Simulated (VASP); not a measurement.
# Ga2Pt (Fm-3m) in VASP: notebook, part 3 of 3

VASP 6.6.1.

**4. Single point, r2SCAN+D3(BJ)**

This run uses another cell than the first one, of 18.59 Å³/atom.

POSCAR reads:

```
Ga2Pt
1.0
    0.0000000000      3.0323003462      3.0323003462
    3.0323003462      0.0000000000      3.0323003462
    3.0323003462      3.0323003462      0.0000000000
Ga Pt
2 1
Direct
    0.2500000000      0.2500000000      0.2500000000
    0.7500000000      0.7500000000      0.7500000000
    0.0000000000      0.0000000000      0.0000000000
```

INCAR.step1 reads:

```
SYSTEM = Ga2Pt
PREC = Accurate ; ENCUT = 520
ISMEAR = 1 ; SIGMA = 0.1
LREAL = .False. ; LASPH = .True.
NELM = 80 ; NBANDS = 25
GGA = PE ; ALGO = Normal
EDIFF = 1E-4 ; LWAVE = .True.
LCHARG = .False.
```

INCAR.step2 reads:

```
SYSTEM = Ga2Pt
PREC = Accurate ; ENCUT = 520
EDIFF = 1E-6 ; ISMEAR = 1
SIGMA = 0.1 ; LREAL = .False.
LASPH = .True. ; NELM = 80
ALGO = Normal ; ISIF = 2
LWAVE = .False. ; LCHARG = .False.
METAGGA = R2SCAN ; LMIXTAU = .True.
IVDW = 12 ; VDW_S6 = 1.0
VDW_S8 = 0.78981345 ; VDW_A1 = 0.49484001
VDW_A2 = 5.73083694 ; NBANDS = 25
ISTART = 1
```

KPOINTS reads:

```
Automatic mesh
0
Gamma
  9 9 9
  0 0 0
```

Potentials or basis: VASP PAW PBE potentials, release 64 (Ga_d, Pt).

On the command line:

```console
$ cat potpaw_PBE.64/Ga_d/POTCAR potpaw_PBE.64/Pt/POTCAR > POTCAR
$ cp INCAR.step1 INCAR
$ mpirun -np 1 vasp_std > vasp.out
$ cp INCAR.step2 INCAR
$ mpirun -np 1 vasp_std > vasp.out
```

OUTCAR:

```text
SYSTEM = Ga2Pt
   PREC = Accurate
   ENCUT = 520
   EDIFF = 1E-6
   ISMEAR = 1
   LREAL = .False.
   LASPH = .True.
   NELM = 80
   ISIF = 2
   METAGGA = R2SCAN
   IVDW = 12
   ISTART = 1
 IVDW          = 12

 ion  position               nearest neighbor table
   1  0.250  0.250  0.250-   3 2.63   3 2.63   3 2.63   3 2.63
   2  0.750  0.750  0.750-   3 2.63   3 2.63   3 2.63   3 2.63
   3  0.000  0.000  0.000-   1 2.63   2 2.63   2 2.63   2 2.63   2 2.63   1 2.63   1 2.63   1 2.63

  LATTYP: Found a face centered cubic cell.
 ALAT       =     6.0646006924

  Lattice vectors:

 A1 = (   0.0000000000,   3.0323003462,   3.0323003462)
 A2 = (   3.0323003462,   0.0000000000,   3.0323003462)
 A3 = (   3.0323003462,   3.0323003462,   0.0000000000)

Analysis of symmetry for initial positions (statically):
=====================================================================
 Subroutine PRICEL returns:
 Original cell was already a primitive cell.

 Routine SETGRP: Setting up the symmetry group for a
 face centered cubic supercell.

 Subroutine GETGRP returns: Found 48 space group operations
[... 163 lines left out ...]
  free energy    TOTEN  =       -76.20933418 eV

  energy without entropy =      -76.20906292  energy(sigma->0) =      -76.20924376

 E-fermi :   6.2777     XC(G=0): -12.3263

 val. band max:        6.2682901534   @ k =   0.0000   0.0000   0.0000
 cond. band min:       6.4322364061   @ k =  -0.4444   0.1111   0.0000
 fundamental gap:      0.1639462527
 Fermi energy:         6.2776512359

 k-point     1 :       0.0000    0.0000    0.0000
  band No.  band energies     occupation
      1      -9.2433      2.00000
      2      -9.2433      2.00000
      3      -9.1560      2.00000
      4      -9.1560      2.00000
      5      -9.1560      2.00000
      6      -9.0088      2.00000
[... 661 lines left out ...]
     24      16.5452      0.00000
     25      17.6481      0.00000

 [... further k-points ...]

------------------------ aborting loop because EDIFF is reached ----------------------------------------

 Edisp (eV)   -0.57149

 E8    (eV) :    -0.2117

  FORCE on cell =-STRESS in cart. coord.  units (eV):
  Direction    XX          YY          ZZ          XY          YZ          ZX
  --------------------------------------------------------------------------------------
  -------------------------------------------------------------------------------------
  Total      -3.14486    -3.14486    -3.14486     0.00000    -0.00000     0.00000
  in kB     -90.35786   -90.35786   -90.35786     0.00000    -0.00000     0.00000
  external pressure =      -90.36 kB  Pullay stress =        0.00 kB

 VOLUME and BASIS-vectors are now :
 -----------------------------------------------------------------------------
  energy-cutoff  :      520.00
  volume of cell :       55.76
      direct lattice vectors                 reciprocal lattice vectors
     0.000000000  3.032300346  3.032300346    -0.164891318  0.164891318  0.164891318
     3.032300346  0.000000000  3.032300346     0.164891318 -0.164891318  0.164891318
     3.032300346  3.032300346  0.000000000     0.164891318  0.164891318 -0.164891318

 POSITION                                       TOTAL-FORCE (eV/Angst)
 -----------------------------------------------------------------------------------
      1.51615      1.51615      1.51615        -0.000000      0.000000     -0.000000
      4.54845      4.54845      4.54845         0.000000      0.000000      0.000000
      0.00000      0.00000      0.00000         0.000000     -0.000000     -0.000000
 -----------------------------------------------------------------------------------
    total drift:                               -0.000000     -0.000000      0.000000

  FREE ENERGIE OF THE ION-ELECTRON SYSTEM (eV)
  ---------------------------------------------------
  free  energy   TOTEN  =       -76.7808230125 eV

  energy  without entropy=      -76.7805517526  energy(sigma->0) =      -76.78073259
```

OUTCAR.step1:

```text
SYSTEM = Ga2Pt
   PREC = Accurate
   ENCUT = 520
   ISMEAR = 1
   LREAL = .False.
   LASPH = .True.
[... 896 lines left out ...]
      1.51615      1.51615      1.51615        -0.000000     -0.000000     -0.000000
      4.54845      4.54845      4.54845         0.000000      0.000000      0.000000
      0.00000      0.00000      0.00000         0.000000     -0.000000      0.000000
 -----------------------------------------------------------------------------------
    total drift:                               -0.000000     -0.000000      0.000000

  FREE ENERGIE OF THE ION-ELECTRON SYSTEM (eV)
  ---------------------------------------------------
  free  energy   TOTEN  =       -13.6165608789 eV

  energy  without entropy=      -13.6151422428  energy(sigma->0) =      -13.61608800
```

Run time: 55 s. Hardware: 1 thread of Intel Xeon 6975P-C (Granite Rapids), shared host; peak memory 0.22 GiB.

Results:

| Quantity | Value |
| --- | --- |
| Free energy | -76.7808 eV |
| Pressure | -9.0 GPa |
| Band gap on the k mesh | zero (bands 18 and 19 overlap by 6.64 eV) |
| Dispersion energy per atom | -0.190 eV |

Caveat: the cell stands under tension; the PAW data sets were made with another functional, which shifts forces and pressure a little; spin-orbit coupling is left out, which moves the levels of the heavy elements.

**5. Single point, r2SCAN+D3(BJ)**

This run uses another cell than the first one, of 19.28 Å³/atom.

POSCAR reads:

```
Ga2Pt
1.0
    0.0000000000      3.0692832636      3.0692832636
    3.0692832636      0.0000000000      3.0692832636
    3.0692832636      3.0692832636      0.0000000000
Ga Pt
2 1
Direct
    0.2500000000      0.2500000000      0.2500000000
    0.7500000000      0.7500000000      0.7500000000
    0.0000000000      0.0000000000      0.0000000000
```

INCAR.step1 reads:

```
PREC = Accurate
ENCUT = 520
ISMEAR = 1
SIGMA = 0.1
LREAL = F
LASPH = T
NELM = 100
NBANDS = 25
GGA = PE
ALGO = Normal
EDIFF = 1E-4
LWAVE = T
LCHARG = F
```

INCAR.step2 reads:

```
PREC = Accurate
ENCUT = 520
EDIFF = 1E-6
ISMEAR = 1
SIGMA = 0.1
LREAL = F
LASPH = T
NELM = 100
ALGO = Normal
ISIF = 2
LWAVE = F
LCHARG = T
METAGGA = R2SCAN
LMIXTAU = T
IVDW = 12
VDW_S6 = 1.0
VDW_S8 = 0.78981345
VDW_A1 = 0.49484001
VDW_A2 = 5.73083694
LELF = T
LVHAR = T
NBANDS = 25
ISTART = 1
```

KPOINTS reads:

```
Automatic mesh
0
Gamma
  9 9 9
```

On the command line:

```console
$ cat potpaw_PBE.64/Ga_d/POTCAR potpaw_PBE.64/Pt/POTCAR > POTCAR
$ cp INCAR.step1 INCAR
$ mpirun -np 1 vasp_std > vasp.out
$ cp INCAR.step2 INCAR
$ mpirun -np 1 vasp_std > vasp.out
```

It took 58 s on 1 thread of Intel Xeon 6975P-C (Granite Rapids), shared host; peak memory 0.22 GiB.

The run converged. Its results:

```
Free energy                : -76.6440 eV
Pressure                   : -11.8 GPa
Band gap on the k mesh     : zero (bands 18 and 19 overlap by 6.37 eV)
Dispersion energy per atom : -0.184 eV
```

Levels at points of the mesh, in eV from the Fermi level:
| k point | band 14 | band 15 | band 16 | band 17 | band 18 | band 19 | band 20 | band 21 | band 22 | band 23 |
| --- | --- | --- | --- | --- | --- | --- | --- | --- | --- | --- |
| (0.00, 0.00, 0.00) | -4.72 | -3.19 | -3.19 | -0.22 | 4.89 | 4.89 | 4.89 | 4.94 | 4.94 | 4.94 |

Caveat: the cell stands under tension; the PAW data sets were made with another functional, which shifts forces and pressure a little; spin-orbit coupling is left out, which moves the levels of the heavy elements.

**6. The runs side by side**

```csv
cell,gap on the mesh (eV),pressure (GPa)
"a = 4.180 Å, angles 60.0°, 3 atoms",none,-0.3
"a = 4.235 Å, angles 60.0°, 3 atoms",none,-5.2
"a = 4.288 Å, angles 60.0°, 3 atoms",none,-9.0
"a = 4.341 Å, angles 60.0°, 3 atoms",none,-11.8
```

Alike in all rows: task single point; level r2SCAN+D3(BJ); potentials or basis VASP PAW PBE potentials, release 64 (Ga_d, Pt); no spin polarisation; k mesh 9 × 9 × 9; cutoff (eV) 520; smearing methfessel-paxton 0.1 eV.

Caveats: the PAW data sets were made with another functional, which shifts forces and pressure a little; spin-orbit coupling is left out, which moves the levels of the heavy elements; the cell stands under tension (at least some runs).

Total energies depend on the potentials used, so only differences within one code and one set of settings carry meaning.
